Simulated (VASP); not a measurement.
A run of VASP 6.6.1:

Contents of INCAR:

```
SYSTEM = SrCd
  ALGO = Fast
  EDIFF = 1E-6
  ENCUT = 550
  GGA = PS
  ISIF = 2
  ISMEAR = 0
  LASPH = .True.
  LCHARG = .False.
  LREAL = .False.
  LWAVE = .False.
  NELM = 100
  PREC = Accurate
  SIGMA = 0.1
```

KPOINTS

```
k-points
0
Gamma
  7 7 7
  0 0 0
```

File POSCAR:

```
SrCd
4.003
    1.000000000000      0.000000000000      0.000000000000
    0.000000000000      1.000000000000      0.000000000000
    0.000000000000      0.000000000000      1.000000000000
Cd Sr
1 1
Direct
    0.0000000000      0.0000000000      0.0000000000
    0.5000000000      0.5000000000      0.5000000000
```

Potentials or basis: VASP PAW PBE potentials, release 64 (Cd_GW, Sr_sv_GW).

The run is started by

```console
$ cat potpaw_PBE.64/Cd_GW/POTCAR potpaw_PBE.64/Sr_sv_GW/POTCAR > POTCAR
$ mpirun -np 1 vasp_std > vasp.out
```

Hardware: 1 thread of Intel(R) Xeon(R) Platinum 8375C CPU @ 2.90GHz (Ice Lake), with other jobs on the host.

**Question.** How long does it take, and how much memory?

**Answer.** Wall time 41 s on 1 thread of Intel(R) Xeon(R) Platinum 8375C CPU @ 2.90GHz (Ice Lake), on a shared host, peak memory 0.2 GiB. Counts: scf iterations 23, k points 20.
